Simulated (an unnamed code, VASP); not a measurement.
**Al2O3 (liquid Al2O3 at 2500 K) in two plane-wave programs**

Wanted: the spread between two codes on one cell, functional and k mesh. The cell is taken from a series of runs on this material, whose earlier steps may have relaxed, scaled, displaced or heated it; both programs get it as it stands.

Method: plane waves, with VASP 6.6.1 beside it; PBE, in the unnamed code.

### Step 1. The structure

The cell holds 95 atoms: 38 Al and 57 O. Its edges and angles: a = 10.461 Å, b = 10.461 Å, c = 10.461 Å, α = 90.0°, β = 90.0°, γ = 90.0°. As first built, before any earlier steps moved the atoms or strained the cell (in the runner's words): 95 atoms (38 Al, 57 O) placed at random at 2.81 g/cm^3, melted at 4500 K for 20 ps at fixed volume with the Morse and Coulomb pair potential with partial charges (Pedone, Malavasi, Menziani, Cormack and Segre, J. Phys. Chem. B 110, 11780 (2006)). Snapshot at the end of a hold of 20 ps at 2500 K and fixed volume.

### Step 2. VASP: single point, PBE

With cell and atoms fixed, the geometry can't cause a difference; cores, projectors, grids and the points listed under the comparison can.

Lines of VASP's logs that name or quote its potential files are left out.

INCAR

```
SYSTEM = Al2O3
PREC = Accurate
ENCUT = 600
EDIFF = 1E-06
NELM = 120
ISMEAR = -1
SIGMA = 0.05
LREAL = Auto
ALGO = Normal
GGA = PE
NBANDS = 296
LORBIT = 11
LWAVE = .FALSE.
LCHARG = .FALSE.
ISIF = 2
LASPH = .TRUE.
GGA_COMPAT = .FALSE.
EFERMI = MIDGAP
NCORE = 2
```

POSCAR

```
Al2O3
1.0
   10.4611000000      0.0000000000      0.0000000000
    0.0000000000     10.4611000000      0.0000000000
    0.0000000000      0.0000000000     10.4611000000
Al O
38 57
Direct
    0.3109200000      0.5195400000      0.2171200000
    0.7250800000      0.7146400000      0.5191600000
    0.2602800000      0.2421000000      0.7990100000
    0.8887800000      0.0693700000      0.1911200000
    0.9004100000      0.6233900000      0.2864800000
    0.6824200000      0.2133000000      0.9999400000
    0.7002900000      0.3976400000      0.1747300000
    0.8872200000      0.3009000000      0.8460900000
    0.6741800000      0.8624200000      0.2869000000
    0.6682400000      0.4878000000      0.7350400000
    0.8275100000      0.9885600000      0.8867100000
    0.1057400000      0.7144800000      0.4556800000
    0.0606900000      0.3840500000      0.6079600000
    0.7113200000      0.1613100000      0.2910100000
    0.4833900000      0.4189900000      0.9489800000
    0.1091800000      0.9985000000      0.3486000000
    0.9680900000      0.1561400000      0.5467500000
    0.2149200000      0.8792400000      0.6456200000
    0.1697200000      0.2479900000      0.2485300000
    0.5235000000      0.9250300000      0.0870100000
    0.1926300000      0.5384100000      0.8503200000
    0.3821400000      0.1545000000      0.0442100000
    0.2790300000      0.8557200000      0.9103700000
    0.4042900000      0.6632600000      0.7364900000
    0.3539700000      0.3561100000      0.5568300000
    0.1078000000      0.0418500000      0.9935700000
    0.0774200000      0.6938000000      0.0317100000
    0.6345800000      0.9800000000      0.5331900000
    0.8034900000      0.7353500000      0.0278500000
    0.5971800000      0.7464100000      0.8508700000
[... 59 atom lines left out ...]
    0.3790000000      0.2680500000      0.4172800000
    0.4250300000      0.5374200000      0.6324000000
    0.3170500000      0.8057900000      0.5522800000
    0.0440400000      0.4743100000      0.7494600000
    0.2526700000      0.1512500000      0.9479800000
    0.9251000000      0.9880600000      0.0065400000
```

KPOINTS

```
Automatic mesh
0
Gamma
1 1 1
0 0 0
```

The projector-augmented-wave data sets are Al and O (PBE family, release 64).

The run is started by

```sh
$ mpirun -np 8 vasp_gam
```

Numbers of over 12 decimals in the logs are rounded to 6 here.

The log of the run:

```text
[banner, memory and clock lines left out]
running    8 mpi-ranks, on    1 nodes
[...]
LDA part: xc-table for (Slater+PW92), standard interpolation
 POSCAR, INCAR and KPOINTS ok, starting setup
[...]
entering main loop
       N       E                     dE             d eps       ncg     rms          rms(c)
DAV:   1     0.418259316048E+04    0.41826E+04   -0.28281E+05   600   0.168E+03
DAV:   2    -0.353425306841E+03   -0.45360E+04   -0.43431E+04   744   0.371E+02
DAV:   3    -0.755227150007E+03   -0.40180E+03   -0.39782E+03   696   0.115E+02
DAV:   4    -0.763456911652E+03   -0.82298E+01   -0.81926E+01   688   0.179E+01
[...]
DAV:  17    -0.644024977161E+03   -0.83088E-07   -0.36980E-05   704   0.173E-02    0.900E-03
DAV:  18    -0.644024977444E+03   -0.28264E-06   -0.11586E-05   672   0.820E-03    0.596E-03
DAV:  19    -0.644024977114E+03    0.32994E-06   -0.17100E-06   440   0.400E-03
   1 F= -.64402498E+03 E0= -.64402498E+03  d E =-.280615E-05
```

OUTCAR, selected parts (step 2):

```text
  Total       20.3955019     19.6604031     45.9964952      8.6249911     25.5149090      9.5171141
  in kB       28.5438741     27.5150900     64.3729278     12.0708311     35.7085771     13.3193736
  external PRESSURE =      40.1439640 kB  Pullay stress =       0.0000000 kB

 POSITION                                       TOTAL-FORCE (eV/Angst)
 -----------------------------------------------------------------------------------
      3.25257      5.43496      2.27131         1.403650     -0.387174      0.122482
      7.58513      7.47592      5.43098         0.849703      0.089640      1.686811
      2.72282      2.53263      8.35852         0.911364      0.207011     -1.718267
[...]
9.52598      6.00363      8.06791         0.071429      1.085482     -0.277854
      7.77385      4.29208      4.72821         3.361238     -3.276918     -2.949042
      5.21496      6.12822      5.17082        -4.088753      2.581723     -2.405679
      3.58481      8.84099      3.72781         1.942407     -2.018533      1.201628
      4.48478      1.42135      3.59422         0.180550     -1.715450     -0.673160
      3.43699      0.03212      4.09144        -1.257905      2.565343     -0.526687
      1.97589      2.68631      6.65995        -0.288508      1.717233      0.095098
      4.49670      2.57992      6.94345        -0.178503     -0.483271      2.411559
      6.76300      3.67321      7.19410        -0.650155     -6.261086     -3.200682
      4.14260     10.21464      0.42441        -8.866171      3.623456     -3.957049
[...]
-----------------------------------------------------------------------------------
    total drift:                               -0.017341     -0.012098     -0.024263

  FREE ENERGIE OF THE ION-ELECTRON SYSTEM (eV)
  ---------------------------------------------------
  free  energy   TOTEN  =      -644.0249771140 eV

  energy  without entropy=     -644.0249743078  energy(sigma->0) =     -644.02497571

[... 3 further parts left out ...]
[key lines of the parts left out:]
E-fermi :   4.5453
```

The run ends at a pressure of 4.01 GPa, with forces up to 14 eV/Å.

### Step 3. The unnamed code: single point, PBE

The unnamed code runs on its default PAW (the set named soft_2) files.

The same cell, functional, mesh and smearing now go to the unnamed code, which takes its cutoff from its data sets.

input.yaml

```yaml
crystal:
  lattice:
    - [10.4611, 0.0, 0.0]
    - [0.0, 10.4611, 0.0]
    - [0.0, 0.0, 10.4611]
  atoms:
    - { symbol: Al, position: [0.31092, 0.51954, 0.21712] }
    - { symbol: Al, position: [0.72508, 0.71464, 0.51916] }
    - { symbol: Al, position: [0.26028, 0.2421, 0.79901] }
    - { symbol: Al, position: [0.88878, 0.06937, 0.19112] }
    - { symbol: Al, position: [0.90041, 0.62339, 0.28648] }
    - { symbol: Al, position: [0.68242, 0.2133, 0.99994] }
    - { symbol: Al, position: [0.70029, 0.39764, 0.17473] }
    - { symbol: Al, position: [0.88722, 0.3009, 0.84609] }
    - { symbol: Al, position: [0.67418, 0.86242, 0.2869] }
    - { symbol: Al, position: [0.66824, 0.4878, 0.73504] }
    - { symbol: Al, position: [0.82751, 0.98856, 0.88671] }
    - { symbol: Al, position: [0.10574, 0.71448, 0.45568] }
    - { symbol: Al, position: [0.06069, 0.38405, 0.60796] }
    - { symbol: Al, position: [0.71132, 0.16131, 0.29101] }
    - { symbol: Al, position: [0.48339, 0.41899, 0.94898] }
    - { symbol: Al, position: [0.10918, 0.9985, 0.3486] }
    - { symbol: Al, position: [0.96809, 0.15614, 0.54675] }
    - { symbol: Al, position: [0.21492, 0.87924, 0.64562] }
    - { symbol: Al, position: [0.16972, 0.24799, 0.24853] }
    - { symbol: Al, position: [0.5235, 0.92503, 0.08701] }
    - { symbol: Al, position: [0.19263, 0.53841, 0.85032] }
    - { symbol: Al, position: [0.38214, 0.1545, 0.04421] }
    - { symbol: Al, position: [0.27903, 0.85572, 0.91037] }
    - { symbol: Al, position: [0.40429, 0.66326, 0.73649] }
    - { symbol: Al, position: [0.35397, 0.35611, 0.55683] }
    - { symbol: Al, position: [0.1078, 0.04185, 0.99357] }
    - { symbol: Al, position: [0.07742, 0.6938, 0.03171] }
    - { symbol: Al, position: [0.63458, 0.98, 0.53319] }
    - { symbol: Al, position: [0.80349, 0.73535, 0.02785] }
    - { symbol: Al, position: [0.59718, 0.74641, 0.85087] }
[... 59 atom lines left out ...]
    - { symbol: O, position: [0.379, 0.26805, 0.41728] }
    - { symbol: O, position: [0.42503, 0.53742, 0.6324] }
    - { symbol: O, position: [0.31705, 0.80579, 0.55228] }
    - { symbol: O, position: [0.04404, 0.47431, 0.74946] }
    - { symbol: O, position: [0.25267, 0.15125, 0.94798] }
    - { symbol: O, position: [0.9251, 0.98806, 0.00654] }
kpoints:
  mp_grid: { grid: [1, 1, 1] }
hamiltonian:
  xc: pbe
scf:
  occupations: { method: fermi_dirac, width: 0.05 }
output:
  forces: true
  eigenvalues: true
  populations: true
  stress: true
```

The run is started by

```sh
$ dft run input.yaml --threads 4 --pin off --max-ram 8192MiB --backend cpu --events-out ev --progress --plain --runs-dir out
```

The log of the run:

```text
Engine: dft, aarch64-unknown-linux-gnu
Pseudopotentials: kind: paw
Pseudopotential: Al, paw, valence charge 3, recommended cutoff 420 eV (normal), Al.paw
Pseudopotential: O, paw, valence charge 6, recommended cutoff 420 eV (normal), O.paw
Functional definition: PBE
  parameter kappa = 0.804
  parameter beta = 0.066725
  exchange = pbe_x(kappa = kappa, mu = beta*pi^2/3)
  correlation = pbe_c(beta = beta)
Crystal: 95 atoms, lattice volume = 1144.806 Å³
Basis set: ecut = 420 eV, 22335 PW (Γ), exchange–correlation on 144×144×144 points (8 copies of the dense FFT grid, shifted against one another)
Bands: 323, of which v1, the nominal top of the filled ones, is band 228 counted from 1 (227 counted from 0)
Symmetry: 1 space group operations
Space group: P1 (ITA 1), of the structure as read, at distance tolerance 1.0e-4 Å
k-points: 1
Non-local potential: Al, projectors of the file, l = 0: 2, l = 1: 2, l = 2: 1
Non-local potential: O, projectors of the file, l = 0: 2, l = 1: 2, l = 2: 1
PAW form: soft (Blöchl's): semilocal exchange-correlation on the pseudo side does not see the compensation charge
PAW one-centre angular grid: Al, 110 points (default); XC on 64 Gauss nodes
PAW one-centre angular grid: O, 110 points (default); XC on 64 Gauss nodes
Initial density: superposition of atomic densities (neutral atoms: chi_scale 0, normalization atom), corrected by the library's trained network
Initial wavefunctions: pseudopotential atomic-orbital guess
Functional: x = pbe(κ = 0.804, μ = 0.219515), c = pbe(β = 0.066725)
SCF iter   1: F=—  HF=-52844.900107 eV  |F-HF|=—  |Δ(HF+E_count)|=         —  Δρ=3.54e-3  dr2=1.71e-1  ethr=1.77e-3  ⟨swp⟩=6.0  Hψ=1452  notcnv=0  defer=33
preconditioner: auto → Resta (q_TF=auto, 2.340 Å⁻¹)  ε∞=3.7  [insulator: Δε(μ)=1.556 eV  Ē_g=14.247 eV  σ=0.050 eV  W_gap=1.00  n_scr=250 (ndim 8)  ℏωp=23.4 eV  f_vac=0.050  D(μ)=0.00/eV (n_scr^D=0)  ε∞_Penn≈3.7]
SCF iter   2: F=—  HF=-52844.885678 eV  |F-HF|=—  |Δ(HF+E_count)|=   1.44e-2  Δρ=1.99e-3  dr2=4.36e-2  ethr=3.75e-5  ⟨swp⟩=2.0  Hψ=550  notcnv=0  defer=78
SCF iter   3: F=—  HF=-52844.888268 eV  |F-HF|=—  |Δ(HF+E_count)|=   2.59e-3  Δρ=9.04e-4  dr2=1.55e-2  ethr=9.56e-6  ⟨swp⟩=2.0  Hψ=411  notcnv=0  defer=78
SCF iter   4: F=—  HF=-52844.889116 eV  |F-HF|=—  |Δ(HF+E_count)|=   8.48e-4  Δρ=4.16e-4  dr2=2.03e-3  ethr=3.39e-6  ⟨swp⟩=2.0  Hψ=411  notcnv=0  defer=78
SCF iter   5: F=—  HF=-52844.889127 eV  |F-HF|=—  |Δ(HF+E_count)|=   1.08e-5  Δρ=2.03e-4  dr2=4.80e-4  ethr=4.45e-7  ⟨swp⟩=3.0  Hψ=412  notcnv=0  defer=78
SCF iter   6: F=—  HF=-52844.889291 eV  |F-HF|=—  |Δ(HF+E_count)|=   1.64e-4  Δρ=9.46e-5  dr2=9.98e-5  ethr=1.05e-7  ⟨swp⟩=2.0  Hψ=405  notcnv=0  defer=78
SCF iter   7: F=—  HF=-52844.889675 eV  |F-HF|=—  |Δ(HF+E_count)|=   3.84e-4  Δρ=2.75e-5  dr2=1.18e-5  ethr=2.19e-8  ⟨swp⟩=2.0  Hψ=548  notcnv=0  defer=90
SCF iter   8: F=—  HF=-52844.889687 eV  |F-HF|=—  |Δ(HF+E_count)|=   1.29e-5  Δρ=1.30e-5  dr2=2.20e-6  ethr=2.59e-9  ⟨swp⟩=2.0  Hψ=411  notcnv=0  defer=90
SCF iter   9: F=—  HF=-52844.889689 eV  |F-HF|=—  |Δ(HF+E_count)|=   1.51e-6  Δρ=7.43e-6  dr2=6.23e-7  ethr=4.83e-10  ⟨swp⟩=2.0  Hψ=447  notcnv=0  defer=90
SCF iter  10: F=-52844.889689 eV  HF=-52844.889689 eV  |F-HF|=4.27e-8  |Δ(HF+E_count)|=   2.29e-7  Δρ=2.07e-6  dr2=5.73e-8  ethr=2.19e-11  ⟨swp⟩=12.0  Hψ=1833  notcnv=0
SCF 1 converged in 10 iterations: F = -52844.889689 eV  dr2 = 5.73e-8
  greatest PAW one-centre occupation: 0.878 electrons in one spin orbital (limit 2), on the O atom at site 78 (counted from 0), in its partial waves of l = 0
SCF converged after 10 iterations
Free energy (F): -52844.889689 eV
Harris-Foulkes:  -52844.889689 eV  (|F-HF|=4.27e-8)
Internal energy: -52844.889687 eV  (E = F + TS)
E sigma→0 (E₀):  -52844.889688 eV
Entropy (-TS):   -0.000003 eV (-0.000 meV/atom)
Fermi energy:    5.685041 eV
--- Per-component energies (eV) ---
  E_band       = -1017.953335
  E_kinetic    = 11069.612416
  E_local      = -26276.817494  (includes V_loc(G=0)·N_el)
  E_nonlocal   = 3113.121440
  E_hartree    = 9906.358510
  E_xc         = -5760.690791
  E_vxc        = -6524.695839  (∫ρ·V_xc dr)
  E_paw        = -26803.946480  (= ΣΔE_a)
  E_vpaw       = -2212.036927  (= ΣTr[D̂ρ^β])
  E_aug_tail   = 0.142405  (compensation charges beyond the density's cutoff)
  E_ewald      = -18092.669692
  E_smearing   = -0.000003  (= −TS)
  E_closure    = -0.000000  (closes the sum)
  Σ components = -52844.889689   (vs F -52844.889689, Δ=0.00e0)
--- Forces (eV/Å), atoms counted from 1 ---
  atom   1  Al     1.45383382    -0.39331114     0.09760724
  atom   2  Al     0.86189144     0.11384339     1.69264929
  atom   3  Al     0.90613128     0.22727716    -1.73081281
  atom   4  Al     5.02871732     0.05393841    -5.49164305
  atom   5  Al    -1.75036194    -2.29436609    -8.19093131
  atom   6  Al    -3.28211432    -2.20987479     3.60249716
[...]
atom  36  Al    -4.06502804     2.55903538    -2.38416516
  atom  37  Al     1.93574332    -1.96215328     1.20665417
  atom  38  Al     0.17801825    -1.70645669    -0.67131034
  atom  39  O     -1.25055420     2.52961743    -0.52460461
  atom  40  O     -0.26859986     1.71041257     0.10272695
  atom  41  O     -0.18482874    -0.46223683     2.37633605
  atom  42  O     -0.63183747    -6.14485707    -3.15690383
  atom  43  O     -8.73992555     3.57123158    -3.89897746
  atom  44  O     -1.19516212     0.88992958     3.50237698
  atom  45  O     -0.07636699     1.43866602    -1.34692818
  atom  46  O     -3.34876960    -0.84736406     4.53876274
  atom  47  O      1.36020740    -0.26532705    -1.55105090
  atom  48  O      0.61236944    -1.53213247     1.02172256
  atom  49  O      0.09288912     0.98054738     1.41895760
  atom  50  O     -2.86553117    -1.15000938     0.76538363
  atom  51  O     -1.92846929    -3.08494421    -4.34622703
  atom  52  O      1.65425606     2.69823915    -2.32843037
  atom  53  O      0.04154800    -0.82540403     1.09243946
[...]
atom  88  O      0.12111834    -1.22486073    -0.10773176
  atom  89  O     -3.52790547    -1.86102389     0.55121313
  atom  90  O     -0.59240087     2.87508841     0.52841740
  atom  91  O     -1.17587959    -2.82360398    -2.24302507
  atom  92  O      2.47827096    -1.57925281    -2.37042541
  atom  93  O      2.62592974     0.22272646     0.77749667
  atom  94  O     -3.65520249    -0.28227904    -1.92968497
  atom  95  O      2.45699466     0.84840883     5.24133973
  max |Σ_I F_I| component: 1.60e-4 eV/Å
--- Stress (GPa, compression-positive) ---
        2.973655       1.237588       1.337090
        1.237577       2.867419       3.488827
        1.337087       3.488793       6.443330
  P = ⅓ Tr σ = 4.0948 GPa (40.948 kbar)
--- Band table (eV) ---
  k-point 0: bands = [... 224 lower, 4.7876, 4.8291, 4.8761, 4.9759, 6.3845, 7.6440, 7.8498, 8.3340, ... 91 higher]
--- Löwdin populations: 95 sites ---
  site symbol       q [e]
     0     Al      1.6614
     1     Al      1.7331
     2     Al      1.6466
     3     Al      1.6627
     4     Al      1.6201
     5     Al      1.7238
     6     Al      1.5669
     7     Al      1.6891
     8     Al      1.6892
     9     Al      1.6272
    10     Al      1.6588
    11     Al      1.5319
    12     Al      1.7528
    13     Al      1.7690
    14     Al      1.6960
    15     Al      1.6302
    16     Al      1.6679
    17     Al      1.5962
    18     Al      1.5868
    19     Al      1.6816
    20     Al      1.6884
    21     Al      1.6562
    22     Al      1.6794
    23     Al      1.7318
[...]
87      O      6.7722
    88      O      6.7796
    89      O      6.8471
    90      O      6.8028
    91      O      6.8376
    92      O      6.8333
    93      O      6.8041
    94      O      6.8119
  spilling = 0.008849 (of n_electrons = 456.000000)
```

It took 14 s on 4 threads of Arm Neoverse V2, shared host; peak memory 1.3 GiB.

In the SCF lines HF is the Harris–Foulkes energy and dr2 the Hartree energy of the density residual, in eV; the loop may stop once dr2 is under the threshold and the program's other checks hold. Hψ counts applications of the Hamiltonian.

The run ends at a pressure of 4.09 GPa, with forces up to 14 eV/Å.

### Step 4. Differences

Known differences besides the potentials themselves: the cutoff is 420 eV in the unnamed code and 600 eV in VASP (PREC = Accurate, projectors in real space). Total energies have different zeros and are not compared.

Both answers:

| quantity | unnamed code | VASP | difference |
| --- | --- | --- | --- |
| pressure (GPa) | 4.09 | 4.01 | +0.08 |
| gap on the k mesh (eV) | 1.409 | 1.400 | +0.009 |

Forces on 7 of the 95 atoms, those with the largest forces and the largest differences (eV/Å; atoms numbered as in POSCAR):

| atom | unnamed code x, y, z | VASP x, y, z |
| --- | --- | --- |
| Al5 | -1.750, -2.294, -8.191 | -1.728, -2.323, -8.336 |
| Al10 | 0.224, 7.633, 3.175 | 0.219, 7.773, 3.204 |
| Al17 | -3.915, 6.687, 0.962 | -3.949, 6.764, 0.977 |
| Al29 | 3.499, 4.675, 12.354 | 3.493, 4.714, 12.416 |
| O43 | -8.740, 3.571, -3.899 | -8.866, 3.623, -3.957 |
| O66 | -4.519, 5.511, 5.827 | -4.620, 5.596, 5.928 |
| O79 | -4.931, -4.640, -10.862 | -4.960, -4.666, -10.942 |

The forces differ by 40 meV/Å r.m.s., which is 1.5 % of the r.m.s. force of 2.744 eV/Å (both taken over all components). A gap on the mesh is an upper bound, since the band edges may lie between its points.

### Step 5. Results

* r.m.s. force difference (single point, PBE): 1.5 % of the r.m.s. force

What this shows: The r.m.s. force difference is 1.5 % of the r.m.s. force (single point, PBE), within the 3 % picked in this series as the mark of a large difference. Such differences can come from data sets, numerical settings and the points named under the comparisons, not from the functional's error against experiment.

[Lines on the potential files, build, host, timing and source positions are cut from VASP's logs without a mark.]

[Logs are printed without paths, hosts, clocks, repeated set-up lines and the standing remarks that a program may print on its own settings, such as how far it seeks lower states.]

[Hosts, paths, dates, database ids (printed as entryN), source tags and the programs' standing remarks are cut or masked in the printed files.]

[VASP runs that did not converge can be left out without a line of their own.]
